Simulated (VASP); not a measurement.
# ZrHg (P4/mmm) in VASP: further runs

Runs on ZrHg. Level: PBEsol. Tasks: single point.

Program: VASP 6.6.1. These are calculated values, not measurements. Logs are shortened: lines on timing, memory, paths and dates and some standing lists are left out, and cuts for length are marked.

## (1) The cell of the first run

Symmetry: P4/mmm, No. 123, tetragonal system. Conventional cell: a = 3.104 Å, b = 3.104 Å, c = 4.114 Å, α = 90.00°, β = 90.00°, γ = 90.00°. Within 4.2 Å of Zr (site symmetry 4/mmm) lie 8 Hg at 3.01 Å and 6 Zr at 3.10 to 4.11 Å. Hg (site symmetry 4/mmm) has 8 Zr at 3.01 Å and 6 Hg at 3.10 to 4.11 Å within 4.2 Å.

## (2) Single point, PBEsol (19.82 Å³/atom)

Input file INCAR:

```
  PREC = Accurate
  ENCUT = 520
  EDIFF = 1E-6
  ISMEAR = -1
  SIGMA = 0.03
  LREAL = F
  LASPH = T
  NELM = 100
  ALGO = Normal
  ISIF = 2
  LWAVE = F
  LCHARG = F
  GGA = PS
  NBANDS = 19
```

Input file KPOINTS:

```
regular mesh
0
Gamma
  13 13 10
```

Input file POSCAR:

```
ZrHg
1.0
    3.1044677592      0.0000000000      0.0000000000
    0.0000000000      3.1044677592      0.0000000000
    0.0000000000      0.0000000000      4.1136417400
Zr Hg
1 1
Direct
    0.5000000000      0.5000000000      0.5000000000
    0.0000000000      0.0000000000      0.0000000000
```

Potentials or basis: VASP PAW PBE potentials, release 64 (Zr_sv, Hg).

Run with:

```console
$ cat potpaw_PBE.64/Zr_sv/POTCAR potpaw_PBE.64/Hg/POTCAR > POTCAR
$ mpirun -np 1 vasp_std > vasp.out
```

OUTCAR:

```text
PREC = Accurate
   ENCUT = 520
   EDIFF = 1E-6
   ISMEAR = -1
   LREAL = F
   LASPH = T
   NELM = 100
   ISIF = 2
   GGA = PS

 ion  position               nearest neighbor table
   1  0.500  0.500  0.500-   2 3.01   2 3.01   2 3.01   2 3.01   2 3.01   2 3.01   2 3.01   2 3.01

   2  0.000  0.000  0.000-   1 3.01   1 3.01   1 3.01   1 3.01   1 3.01   1 3.01   1 3.01   1 3.01

  LATTYP: Found a simple tetragonal cell.
 ALAT       =     3.1044677592
 C/A-ratio  =     1.3250714967

  Lattice vectors:

 A1 = (   3.1044677592,   0.0000000000,   0.0000000000)
 A2 = (   0.0000000000,   3.1044677592,   0.0000000000)
 A3 = (   0.0000000000,   0.0000000000,   4.1136417400)

Analysis of symmetry for initial positions (statically):
=====================================================================
 Subroutine PRICEL returns:
 Original cell was already a primitive cell.

 Routine SETGRP: Setting up the symmetry group for a
 simple tetragonal supercell.

 Subroutine GETGRP returns: Found 16 space group operations
 (whereof 16 operations were pure point group operations)
 out of a pool of 16 trial point group operations.

The static configuration has the point symmetry D_4h.

Analysis of symmetry for dynamics (positions and initial velocities):
=====================================================================
 Subroutine PRICEL returns:
 Original cell was already a primitive cell.

 Routine SETGRP: Setting up the symmetry group for a
 simple tetragonal supercell.

 Subroutine GETGRP returns: Found 16 space group operations
 (whereof 16 operations were pure point group operations)
 out of a pool of 16 trial point group operations.

The dynamic configuration has the point symmetry D_4h.

 Subroutine INISYM returns: Found 16 space group operations
 (whereof 16 operations are pure point group operations),
 and found     1 'primitive' translations

----------------------------------------------------------------------------------------

                                     Primitive cell

  volume of cell :      39.6461

  direct lattice vectors                    reciprocal lattice vectors
     3.104467759  0.000000000  0.000000000     0.322116407  0.000000000  0.000000000
     0.000000000  3.104467759  0.000000000     0.000000000  0.322116407  0.000000000
     0.000000000  0.000000000  4.113641740     0.000000000  0.000000000  0.243093605

[... 73 lines left out ...]
 SYSTEM =  unknown system
   PREC   = accura    normal or accurate (medium, high low for compatibility)
   ISTART =      0    job   : 0-new  1-cont  2-samecut
   ICHARG =      2    charge: 1-file 2-atom 10-const
   ISPIN  =      1    spin polarized calculation?
   LNONCOLLINEAR =      F non collinear calculations
   LSORBIT =      F    spin-orbit coupling
   LASPH  =      T    aspherical Exc in radial PAW
   ENCUT  =  520.0 eV  38.22 Ry    6.18 a.u.   5.77  5.77  7.65*2*pi/ulx,y,z
   NELM   =    100;   NELMIN=  2; NELMDL= -5     # of ELM steps
   EDIFF  = 0.1E-05   stopping-criterion for ELM
   LREAL  =      F    real-space projection
   EDIFFG = 0.1E-04   stopping-criterion for IOM
   NSW    =      0    number of steps for IOM
   IBRION =     -1    ionic relax: 0-MD 1-quasi-New 2-CG
   NFREE  =      0    steps in history (QN), initial steepest desc. (CG)
   ISIF   =      2    stress and relaxation
   ISYM   =      2    0-nonsym 1-usesym 2-fastsym
   POTIM  = 0.5000    time-step for ionic-motion
   TEBEG  =    0.0;   TEEND  =   0.0 temperature during run
   PSTRESS=    0.0 pullay stress
   NELECT =      24.0000    total number of electrons
   NUPDOWN=      -1.0000    fix difference up-down
   EMIN   =  10.00;   EMAX   =-10.00  energy-range for DOS
   EFERMI =   0.00;   METHOD = LEGACY
   ISMEAR =    -1;   SIGMA  =   0.03  broadening in eV -4-tet -1-fermi 0-gaus
   EFERMI_NEDOS =   21; number of points for ismear=-14 and -15
   IALGO  =     38    algorithm
   IMIX   =      4    mixing-type and parameters
     AMIX     =   0.40;   BMIX     =  1.00
     AMIX_MAG =   1.60;   BMIX_MAG =  1.00
  volume/ion in A,a.u.               =      19.82       133.77
  Fermi-wavevector in a.u.,A,eV,Ry     =   1.384878  2.617041 26.094454  1.917888
  Thomas-Fermi vector in A             =   2.509341
   LORBIT       =      0    0 simple, 1 ext, 2 COOP (PROOUT), +10 PAW based schemes
   GGA     = PS    functional components
   LHFCALC =     F    Hartree Fock is set to
   AEXX    =    0.0000 exact exchange contribution
   IVDW    =     0    specifies the selected vdW correction
   LEPSILON=     F    determine dielectric tensor
   LRPA    =     F    only Hartree local field effects (RPA)
 non-spin polarized calculation
  energy-cutoff  :      520.00
  volume of cell :       39.65
 maximum number of plane-waves:      1084
 NGX is ok and might be reduce to    24
   NGX = 11   NGY = 11   NGZ = 15

 number of electron      23.9999996 magnetization

 Free energy of the ion-electron system (eV)
  ---------------------------------------------------
  ext. energy  EPLUGINS =         0.00000000
  ---------------------------------------------------
  free energy    TOTEN  =       -10.22621941 eV

  energy without entropy =      -10.21953709  energy(sigma->0) =      -10.22287825

 E-fermi :   7.5154     XC(G=0): -12.0277

 val. band max:        7.5090001303   @ k =   0.3846   0.0769   0.3000
 cond. band min:       7.5223938217   @ k =   0.3077   0.2308   0.1000
 fundamental gap:      0.0133936914
 Fermi energy:         7.5154235336

 k-point     1 :       0.0000    0.0000    0.0000
  band No.  band energies     occupation
      1     -41.2248      2.00000
      2     -19.4134      2.00000
      3     -18.9070      2.00000
      4     -18.9070      2.00000
      5      -1.6633      2.00000
      6      -0.9603      2.00000
[... 505 lines left out ...]
      6      -0.4209      2.00000
[... 11 lines left out ...]
     18      16.1013      0.00000
     19      17.3565      0.00000

 [... further k-points ...]
[... 5 lines left out ...]
  --------------------------------------------------------------------------------------
  -------------------------------------------------------------------------------------
  Total        1.0500876      1.0500876      1.5913297      0.0000000      0.0000000      0.0000000
  in kB       42.4360877     42.4360877     64.3087380      0.0000000      0.0000000      0.0000000
  external PRESSURE =      49.7269711 kB  Pullay stress =       0.0000000 kB

 VOLUME and BASIS-vectors are now :
 -----------------------------------------------------------------------------
  energy-cutoff  :      520.00
  volume of cell :       39.65
      direct lattice vectors                 reciprocal lattice vectors
     3.104467759  0.000000000  0.000000000     0.322116407  0.000000000  0.000000000
     0.000000000  3.104467759  0.000000000     0.000000000  0.322116407  0.000000000
     0.000000000  0.000000000  4.113641740     0.000000000  0.000000000  0.243093605

 POSITION                                       TOTAL-FORCE (eV/Angst)
 -----------------------------------------------------------------------------------
      1.55223      1.55223      2.05682         0.000000      0.000000      0.000000
      0.00000      0.00000      0.00000         0.000000      0.000000      0.000000
 -----------------------------------------------------------------------------------
    total drift:                                0.000000      0.000000     -0.000000

  FREE ENERGIE OF THE ION-ELECTRON SYSTEM (eV)
  ---------------------------------------------------
  free  energy   TOTEN  =       -10.2262194103 eV

  energy  without entropy=      -10.2195370918  energy(sigma->0) =      -10.22287825
```

stdout:

```text
POSCAR found type information on POSCAR ZrHg
 POSCAR found :  2 types and       2 ions
 scaLAPACK will be used
 -----------------------------------------------------------------------------
|                                                                             |
|                                                                             |
|     You enforced a specific xc type in the INCAR file but a different       |
|     I HOPE YOU KNOW WHAT YOU ARE DOING!                                     |
|                                                                             |
 -----------------------------------------------------------------------------

 LDA part: xc-table for (Slater+PW92), standard interpolation
 POSCAR, INCAR and KPOINTS ok, starting setup
 FFT: planning ... GRIDC
 FFT: planning ... GRID_SOFT
 FFT: planning ... GRID
 WAVECAR not read
 entering main loop
```

It took 30 s on 1 thread of Intel Xeon 8481C, shared host; peak memory 0.25 GiB.

Results:

```
Free energy            : -10.2262 eV
Pressure               : 5.0 GPa
Band gap on the k mesh : zero (bands 12 and 13 overlap by 1.51 eV)
```

Stress tensor (GPa, compression positive):
```
4.24 0.00 0.00
0.00 4.24 0.00
0.00 0.00 6.43
```

Caveat: the cell stands under pressure; the PAW data sets were made with another functional, which shifts forces and pressure a little; spin-orbit coupling is left out, which moves the levels of the heavy elements.

## (3) Single point, PBEsol (20.44 Å³/atom)

This run uses another cell than the first one, of 20.44 Å³/atom.

Input file INCAR:

```
SYSTEM = ZrHg
  PREC = Accurate
  ENCUT = 520
  EDIFF = 1E-6
  ISMEAR = -1
  SIGMA = 0.03
  LREAL = .False.
  LASPH = .True.
  NELM = 100
  ALGO = Normal
  ISIF = 2
  LWAVE = .False.
  LCHARG = .False.
  GGA = PS
  NBANDS = 19
```

Input file KPOINTS:

```
regular mesh
0
Gamma
  13 13 10
  0 0 0
```

Input file POSCAR:

```
ZrHg
1.0
    3.1364748378      0.0000000000      0.0000000000
    0.0000000000      3.1364748378      0.0000000000
    0.0000000000      0.0000000000      4.1560534075
Zr Hg
1 1
Direct
    0.5000000000      0.5000000000      0.5000000000
    0.0000000000      0.0000000000      0.0000000000
```

Potentials or basis: VASP PAW PBE potentials, release 64 (Zr_sv, Hg).

Run with:

```console
$ cat potpaw_PBE.64/Zr_sv/POTCAR potpaw_PBE.64/Hg/POTCAR > POTCAR
$ mpirun -np 1 vasp_std > vasp.out
```

Wall time 30 s (1 thread of Intel Xeon 8481C, shared host); peak memory 0.26 GiB.

Results (log left out):

- Free energy: -10.2495 eV
- Pressure: 0.9 GPa
- Band gap on the k mesh: zero (bands 12 and 13 overlap by 1.42 eV)

Stress tensor (GPa, compression positive):
```
0.40 0.00 0.00
0.00 0.40 0.00
0.00 0.00 1.97
```

Levels at points of the mesh, in eV from the Fermi level:
| k point | band 8 | band 9 | band 10 | band 11 | band 12 | band 13 | band 14 | band 15 | band 16 | band 17 |
| --- | --- | --- | --- | --- | --- | --- | --- | --- | --- | --- |
| (0.00, 0.00, 0.00) | -7.11 | -7.11 | -6.67 | -0.80 | -0.50 | 1.70 | 3.39 | 3.39 | 4.37 | 7.85 |
| (0.00, 0.00, 0.50) | -7.01 | -6.65 | -6.24 | -4.49 | -1.16 | 1.40 | 1.90 | 1.90 | 4.25 | 11.71 |

Caveat: the PAW data sets were made with another functional, which shifts forces and pressure a little; spin-orbit coupling is left out, which moves the levels of the heavy elements.

[end of part 1 of 2]
